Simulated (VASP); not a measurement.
# LiPb15F32 (a cell with a defect) in VASP: single point with PBE

Aim: the single point of LiPb15F32 (a cell with a defect) with PBE.

Everything below comes from runs of VASP 6.6.1. Logs are shortened: lines on timing, memory, paths and dates and some standing lists are left out, and cuts for length are marked.

### 1 The cell of the first run

The cell holds a defect, 48 atoms: a = 10.393 Å, b = 10.393 Å, c = 10.393 Å, α = 109.47°, β = 109.47°, γ = 109.47°.

### 2 Single point, PBE

Input file INCAR:

```
ALGO     = Normal         # electronic algorithm
EDIFF    = 1E-6           # SCF threshold, eV
ENCUT    = 520            # plane-wave cutoff, eV
GGA      = PE             # functional
ISIF     = 2              # what is computed and relaxed
ISMEAR   = -1             # smearing method
LASPH    = True           # aspherical terms in the spheres
LCHARG   = False          # write CHGCAR
LREAL    = Auto         
LWAVE    = False          # write WAVECAR
NBANDS   = 248            # bands
NELECT   = 438.0        
NELM     = 80             # most SCF steps
PREC     = Accurate       # precision mode
SIGMA    = 0.01           # smearing width, eV
```

Input file KPOINTS:

```
k-points
0
Gamma
  1 1 1
```

Input file POSCAR:

```
LiPb15F32
1.0
   -6.0003329297      6.0003329297      6.0003329297
    6.0003329297     -6.0003329297      6.0003329297
    6.0003329297      6.0003329297     -6.0003329297
Pb Li F
15 1 32
Direct
   -0.0076265419     -0.0082847613     -0.0087808808
   -0.0026857580      0.2455015595      0.7487829323
   -0.0076182628      0.5002708167      0.4999005015
   -0.0027225581      0.7477796016      0.2510383842
    0.2461534135     -0.0033526570      0.7487706104
    0.2509090390      0.2502485524      0.4999029777
    0.2557856042      0.5008214079      0.2542418587
    0.2495711863      0.7489161179     -0.0000887882
    0.5009535813     -0.0082665626      0.4999086339
    0.5014531359      0.2551297610      0.2542177797
    0.5010580996      0.5004053446      0.0085838861
    0.5014586978      0.7464817713      0.7455880078
    0.7484344400     -0.0033776670      0.2510361659
    0.7495704428      0.2489136326     -0.0000904066
    0.7471372091      0.5007895494      0.7455735012
    0.8386212107      0.8379686180      0.4999222543
   -0.0046092559     -0.0052478952      0.2428827035
    0.0001502871      0.2459989209     -0.0043476398
    0.0039901369      0.5037972999      0.7531450966
   -0.0076004107      0.7599784901      0.4998719751
    0.2466654991     -0.0004796203     -0.0043415610
    0.2524122317      0.2517403392      0.7568982144
    0.2488270048      0.4928107337      0.4998906902
    0.2512527321      0.7500882628      0.2466533653
    0.5044682380      0.0033534979      0.7531315070
    0.4934895916      0.2481998221      0.4999359685
    0.4781094312      0.4774411281      0.2307718740
    0.5044304606      0.7502560612      0.0041720945
    0.7606335627     -0.0082560077      0.4998956683
    0.7507869285      0.2506100705      0.2466761755
    0.7509017537      0.5037525063      0.0041571917
    0.7472229450      0.7465739953      0.7690646217
   -0.0075612689     -0.0082349396      0.7321366792
   -0.0046145518      0.2519960853      0.4999187125
    0.0001674177      0.5038191492      0.2534473519
    0.0040066262      0.7501067465     -0.0006033519
    0.2526288168     -0.0052887174      0.4998820057
    0.2489484514      0.2482696370      0.2553610512
    0.2512472398      0.5038161462      0.0003895305
    0.2466079624      0.7502723257      0.7463790492
    0.5044542186     -0.0005122627      0.2534349230
    0.5044776870      0.2505752065      0.0004112811
    0.4934644368      0.4928302942      0.7444519236
    0.4780727700      0.7465481822      0.4999061792
    0.7507246727      0.0033304636     -0.0006142420
    0.7509339922      0.2459533300      0.7463625223
    0.7472206361      0.4774248892      0.4999197301
    0.7602060270      0.7595559086      0.2676441715
```

Potentials or basis: VASP PAW PBE potentials, release 64 (Pb_d, Li_sv, F).

Started as:

```bash
> cat potpaw_PBE.64/Pb_d/POTCAR potpaw_PBE.64/Li_sv/POTCAR potpaw_PBE.64/F/POTCAR > POTCAR
> mpirun -np 1 vasp_gam > vasp.out
```

OUTCAR:

```text
EDIFF = 1E-6
   ENCUT = 520
   GGA = PE
   ISIF = 2
   ISMEAR = -1
   LASPH = True
   LREAL = Auto
   NELECT = 438.0
   NELM = 80
   PREC = Accurate

 ion  position               nearest neighbor table
   1  0.992  0.992  0.991-  32 2.48  36 2.58  45 2.58  17 2.59  21 2.60  18 2.60  33 2.69  38 2.69

   2  0.997  0.246  0.749-  46 2.55  18 2.55  29 2.57  33 2.57  22 2.60  34 2.60  19 2.65  39 2.65

   3  0.992  0.500  0.500-  47 2.48  30 2.58  19 2.58  34 2.59  35 2.60  40 2.60  23 2.69  20 2.70

   4  0.997  0.748  0.251-  35 2.55  31 2.55  20 2.57  48 2.57  17 2.60  37 2.60  36 2.65  24 2.65

   5  0.246  0.997  0.749-  40 2.55  21 2.55  20 2.57  33 2.57  22 2.60  37 2.60  25 2.65  42 2.65

   6  0.251  0.250  0.500-  38 2.53  43 2.53  26 2.53  23 2.53  22 2.66  17 2.66  37 2.66  34 2.66
[... 35 lines left out ...]
  32  0.747  0.747  0.769-   1 2.48  12 2.48  15 2.48
  33  0.992  0.992  0.732-  16 2.02   5 2.57   2 2.57   1 2.69
  34  0.995  0.252  0.500-   3 2.59   2 2.60  13 2.60   6 2.66
  35  0.000  0.504  0.253-   4 2.55   3 2.60  14 2.63   7 2.66
  36  0.004  0.750  0.999-   8 2.55   1 2.58  15 2.63   4 2.65
  37  0.253  0.995  0.500-   9 2.59   4 2.60   5 2.60   6 2.66
  38  0.249  0.248  0.255-   6 2.53  10 2.61   7 2.61   1 2.69
  39  0.251  0.504  0.000-   8 2.55  11 2.58   7 2.63   2 2.65
  40  0.247  0.750  0.746-   5 2.55   3 2.60   8 2.63  12 2.66
  41  0.504  0.999  0.253-  13 2.55   9 2.60   8 2.63  10 2.66
  42  0.504  0.251  0.000-  14 2.55  11 2.58  10 2.63   5 2.65
  43  0.493  0.493  0.744-   6 2.53  12 2.61  15 2.61  11 2.69
  44  0.478  0.747  0.500-   9 2.48   7 2.48  12 2.48
  45  0.751  0.003  0.999-  14 2.55   1 2.58  12 2.63  13 2.65
  46  0.751  0.246  0.746-   2 2.55   9 2.60  14 2.63  15 2.66
  47  0.747  0.477  0.500-   3 2.48  15 2.48  10 2.48
  48  0.760  0.760  0.268-  16 2.02  13 2.57   4 2.57  11 2.69

  LATTYP: Found a body centered cubic cell.
 ALAT       =    12.0006658594

  Lattice vectors:

 A1 = (  -6.0003329297,   6.0003329297,   6.0003329297)
 A2 = (   6.0003329297,  -6.0003329297,   6.0003329297)
 A3 = (   6.0003329297,   6.0003329297,  -6.0003329297)

Analysis of symmetry for initial positions (statically):
=====================================================================
 Subroutine PRICEL returns:
 Original cell was already a primitive cell.

 Routine SETGRP: Setting up the symmetry group for a
 body centered cubic supercell.

 Subroutine GETGRP returns: Found  1 space group operations
 (whereof  1 operations were pure point group operations)
 out of a pool of 48 trial point group operations.

The static configuration has the point symmetry C_1 .

Analysis of symmetry for dynamics (positions and initial velocities):
=====================================================================
 Subroutine PRICEL returns:
 Original cell was already a primitive cell.

 Routine SETGRP: Setting up the symmetry group for a
 body centered cubic supercell.

 Subroutine GETGRP returns: Found  1 space group operations
 (whereof  1 operations were pure point group operations)
 out of a pool of 48 trial point group operations.

The dynamic configuration has the point symmetry C_1 .

 Subroutine INISYM returns: Found  1 space group operations
 (whereof  1 operations are pure point group operations),
 and found     1 'primitive' translations

----------------------------------------------------------------------------------------

                                     Primitive cell

  volume of cell :     864.1438

  direct lattice vectors                    reciprocal lattice vectors
    -6.000332930  6.000332930  6.000332930     0.000000000  0.083328710  0.083328710
     6.000332930 -6.000332930  6.000332930     0.083328710  0.000000000  0.083328710
     6.000332930  6.000332930 -6.000332930     0.083328710  0.083328710  0.000000000

  length of vectors
    10.392881497 10.392881497 10.392881497     0.117844591  0.117844591  0.117844591

  position of ions in fractional coordinates (direct lattice)
     0.992373458  0.991715239  0.991219119
     0.997314242  0.245501559  0.748782932
     0.992381737  0.500270817  0.499900502
     0.997277442  0.747779602  0.251038384
     0.246153413  0.996647343  0.748770610
     0.250909039  0.250248552  0.499902978
[... 40 lines left out ...]
     0.747220636  0.477424889  0.499919730
     0.760206027  0.759555909  0.267644172

  ion indices of the primitive-cell ions
   primitive index   ion index
                 1           1
                 2           2
                 3           3
                 4           4
                 5           5
                 6           6
[... 40 lines left out ...]
                47          47
                48          48

----------------------------------------------------------------------------------------

 KPOINTS: k-points

Automatic generation of k-mesh.
 Grid dimensions read from file:
 generate k-points for:    1    1    1

 Generating k-lattice:

  Cartesian coordinates                     Fractional coordinates (reciprocal lattice)
     0.000000000  0.083328710  0.083328710     1.000000000  0.000000000  0.000000000
     0.083328710  0.000000000  0.083328710     0.000000000  1.000000000  0.000000000
     0.083328710  0.083328710  0.000000000     0.000000000  0.000000000  1.000000000

  Length of vectors
     0.117844591  0.117844591  0.117844591

  Shift w.r.t. Gamma in fractional coordinates (k-lattice)
     0.000000000  0.000000000  0.000000000

 Subroutine IBZKPT returns following result:
 ===========================================

 Found      1 irreducible k-points:

 Following reciprocal coordinates:
            Coordinates               Weight
  0.000000  0.000000  0.000000      1.000000
   k-points           NKPTS =      1   k-points in BZ     NKDIM =      1   number of bands    NBANDS=    248
   number of dos      NEDOS =    301   number of ions     NIONS =     48
   total plane-waves  NPLWV = 512000
   dimension x,y,z NGX =    80 NGY =   80 NGZ =   80
   dimension x,y,z NGXF=   160 NGYF=  160 NGZF=  160
   ions per type =              15   1  32
   NGX,Y,Z   is equivalent  to a cutoff of  12.80, 12.80, 12.80 a.u.
   NGXF,Y,Z  is equivalent  to a cutoff of  25.59, 25.59, 25.59 a.u.
 SYSTEM =  unknown system
   PREC   = accura    normal or accurate (medium, high low for compatibility)
   ISTART =      0    job   : 0-new  1-cont  2-samecut
   ICHARG =      2    charge: 1-file 2-atom 10-const
   ISPIN  =      1    spin polarized calculation?
   LNONCOLLINEAR =      F non collinear calculations
   LSORBIT =      F    spin-orbit coupling
   LASPH  =      T    aspherical Exc in radial PAW
   ENCUT  =  520.0 eV  38.22 Ry    6.18 a.u.  19.32 19.32 19.32*2*pi/ulx,y,z
   NELM   =     80;   NELMIN=  2; NELMDL= -5     # of ELM steps
   EDIFF  = 0.1E-05   stopping-criterion for ELM
   LREAL  =      T    real-space projection
   EDIFFG = 0.1E-04   stopping-criterion for IOM
   NSW    =      0    number of steps for IOM
   IBRION =     -1    ionic relax: 0-MD 1-quasi-New 2-CG
   NFREE  =      0    steps in history (QN), initial steepest desc. (CG)
   ISIF   =      2    stress and relaxation
   ISYM   =      2    0-nonsym 1-usesym 2-fastsym
   POTIM  = 0.5000    time-step for ionic-motion
   TEBEG  =    0.0;   TEEND  =   0.0 temperature during run
   PSTRESS=    0.0 pullay stress
   NELECT =     438.0000    total number of electrons
   NUPDOWN=      -1.0000    fix difference up-down
   EMIN   =  10.00;   EMAX   =-10.00  energy-range for DOS
   EFERMI =   0.00;   METHOD = LEGACY
   ISMEAR =    -1;   SIGMA  =   0.01  broadening in eV -4-tet -1-fermi 0-gaus
   EFERMI_NEDOS =   21; number of points for ismear=-14 and -15
   IALGO  =     38    algorithm
   IMIX   =      4    mixing-type and parameters
     AMIX     =   0.40;   BMIX     =  1.00
     AMIX_MAG =   1.60;   BMIX_MAG =  1.00
  volume/ion in A,a.u.               =      18.00       121.49
  Fermi-wavevector in a.u.,A,eV,Ry     =   1.305282  2.466624 23.181060  1.703760
  Thomas-Fermi vector in A             =   2.436161
   LORBIT       =      0    0 simple, 1 ext, 2 COOP (PROOUT), +10 PAW based schemes
   GGA     = PE    functional components
   LHFCALC =     F    Hartree Fock is set to
   AEXX    =    0.0000 exact exchange contribution
   IVDW    =     0    specifies the selected vdW correction
   LEPSILON=     F    determine dielectric tensor
   LRPA    =     F    only Hartree local field effects (RPA)
 non-spin polarized calculation
  energy-cutoff  :      520.00
  volume of cell :      864.14
 maximum number of plane-waves:     11608
 NGX is ok and might be reduce to    80
   NGX = 39   NGY = 39   NGZ = 39

 number of electron     437.9999999 magnetization

 Free energy of the ion-electron system (eV)
  ---------------------------------------------------
  ext. energy  EPLUGINS =         0.00000000
  ---------------------------------------------------
  free energy    TOTEN  =      -225.54519802 eV

  energy without entropy =     -225.54519802  energy(sigma->0) =     -225.54519802

 E-fermi :   1.3911     XC(G=0):  -9.0828

 val. band max:        1.0683327030   @ k =   0.0000   0.0000   0.0000
 cond. band min:       5.6252808065   @ k =   0.0000   0.0000   0.0000
 fundamental gap:      4.5569481035
 Fermi energy:         1.3911441758

 k-point     1 :       0.0000    0.0000    0.0000
  band No.  band energies     occupation
      1     -41.5994      2.00000
      2     -19.6601      2.00000
      3     -19.4868      2.00000
      4     -19.4740      2.00000
      5     -19.4737      2.00000
      6     -19.4733      2.00000
[... 223 lines left out ...]
    230       6.6485      0.00000
    231       6.6700      0.00000
 [bands above 231 left out]

------------------------ aborting loop because EDIFF is reached ----------------------------------------

  FORCE on cell =-STRESS in cart. coord.  units (eV):
  Direction    XX          YY          ZZ          XY          YZ          ZX
  --------------------------------------------------------------------------------------
  -------------------------------------------------------------------------------------
  Total        5.1040182      5.1096534      7.0218034      0.0021418      0.0025721     -0.0059919
  in kB        9.4631726      9.4736207     13.0188676      0.0039711      0.0047687     -0.0111093
  external PRESSURE =      10.6518870 kB  Pullay stress =       0.0000000 kB

 VOLUME and BASIS-vectors are now :
 -----------------------------------------------------------------------------
  energy-cutoff  :      520.00
  volume of cell :      864.14
      direct lattice vectors                 reciprocal lattice vectors
    -6.000332930  6.000332930  6.000332930     0.000000000  0.083328710  0.083328710
     6.000332930 -6.000332930  6.000332930     0.083328710  0.000000000  0.083328710
     6.000332930  6.000332930 -6.000332930     0.083328710  0.083328710  0.000000000

 POSITION                                       TOTAL-FORCE (eV/Angst)
 -----------------------------------------------------------------------------------
      5.94370      5.95159      5.95755        -0.001521      0.001406      0.008967
     -0.01818      9.00407      2.96436         0.000570      0.002021      0.003936
      0.04674      5.95240      5.95684         0.000641     -0.000379      0.004445
      0.00924      3.00338      8.96461         0.001017      0.002135      0.003979
      8.99609     -0.01034      2.96435        -0.004508     -0.001818      0.004036
      2.99562      3.00355      0.00753        -0.001052     -0.000812     -0.003400
[... 40 lines left out ...]
      1.38082      4.61855      4.34860         0.001224     -0.000931      0.001253
      1.60205      1.60986      7.51312        -0.001400     -0.002348      0.000615
 -----------------------------------------------------------------------------------
    total drift:                               -0.011609      0.006423      0.038471

  FREE ENERGIE OF THE ION-ELECTRON SYSTEM (eV)
  ---------------------------------------------------
  free  energy   TOTEN  =      -225.5451980162 eV

  energy  without entropy=     -225.5451980162  energy(sigma->0) =     -225.54519802
```

It took 12 min on 1 thread of AMD EPYC 7R43 (Zen 3), shared host; peak memory 0.91 GiB.

Results:

```yaml
Free_energy: -225.5452 eV
Largest_force: 0.024 eV/Å
```

Forces in eV/Å, atoms in the order of the input:
```
Pb  -0.002  0.001  0.009
Pb   0.001  0.002  0.004
Pb   0.001  0.000  0.004
Pb   0.001  0.002  0.004
Pb  -0.005 -0.002  0.004
Pb  -0.001 -0.001 -0.003
Pb   0.000 -0.003  0.001
Pb  -0.002  0.001 -0.003
Pb   0.001  0.001  0.006
Pb   0.002  0.001  0.003
Pb   0.000  0.003  0.008
Pb   0.003 -0.001  0.001
Pb  -0.003 -0.001  0.004
Pb  -0.002  0.001 -0.003
Pb   0.001  0.000  0.003
Li   0.001 -0.002 -0.024
F    0.002  0.002  0.000
F    0.002  0.000  0.001
F    0.001  0.002 -0.002
F   -0.002  0.003  0.000
F    0.002  0.002 -0.001
F   -0.002 -0.001 -0.001
F    0.002 -0.002  0.000
F    0.002 -0.001 -0.003
F    0.000 -0.001 -0.003
F   -0.002  0.002  0.002
F    0.002  0.000  0.000
F    0.000 -0.002  0.001
F    0.004 -0.004  0.000
F   -0.003 -0.001 -0.002
F   -0.002 -0.002 -0.001
F   -0.001 -0.002  0.000
F    0.004  0.002  0.002
F   -0.002  0.002  0.000
F   -0.003  0.001 -0.003
F    0.001  0.003 -0.004
F    0.003 -0.002  0.001
F   -0.002 -0.001  0.001
F    0.000 -0.001 -0.001
F   -0.001  0.003 -0.003
F    0.002 -0.002 -0.001
F   -0.004 -0.001 -0.004
F    0.002  0.002  0.001
F   -0.001  0.002  0.001
F    0.000  0.000 -0.002
F    0.001 -0.003 -0.002
F    0.001 -0.001  0.001
F   -0.001 -0.002  0.001
```

Levels at points of the mesh, in eV from the Fermi level:
| k point | band 216 | band 217 | band 218 | band 219 | band 220 | band 221 | band 222 | band 223 |
| --- | --- | --- | --- | --- | --- | --- | --- | --- |
| (0.00, 0.00, 0.00) | -0.39 | -0.39 | -0.37 | -0.32 | 4.23 | 4.25 | 4.25 | 4.94 |

Caveat: the k points lie up to 0.74 Å⁻¹ apart; the cell carries a net charge on a neutralising background, which shifts energy and pressure; the cell is charged against a uniform background, so pressure and absolute levels hang on convention; the cutoff is under 1.25 times the usual one of these potentials, so pressure, stress and relaxed cells hold a basis-set (Pulay) error; spin-orbit coupling is left out, which moves the levels of the heavy elements.
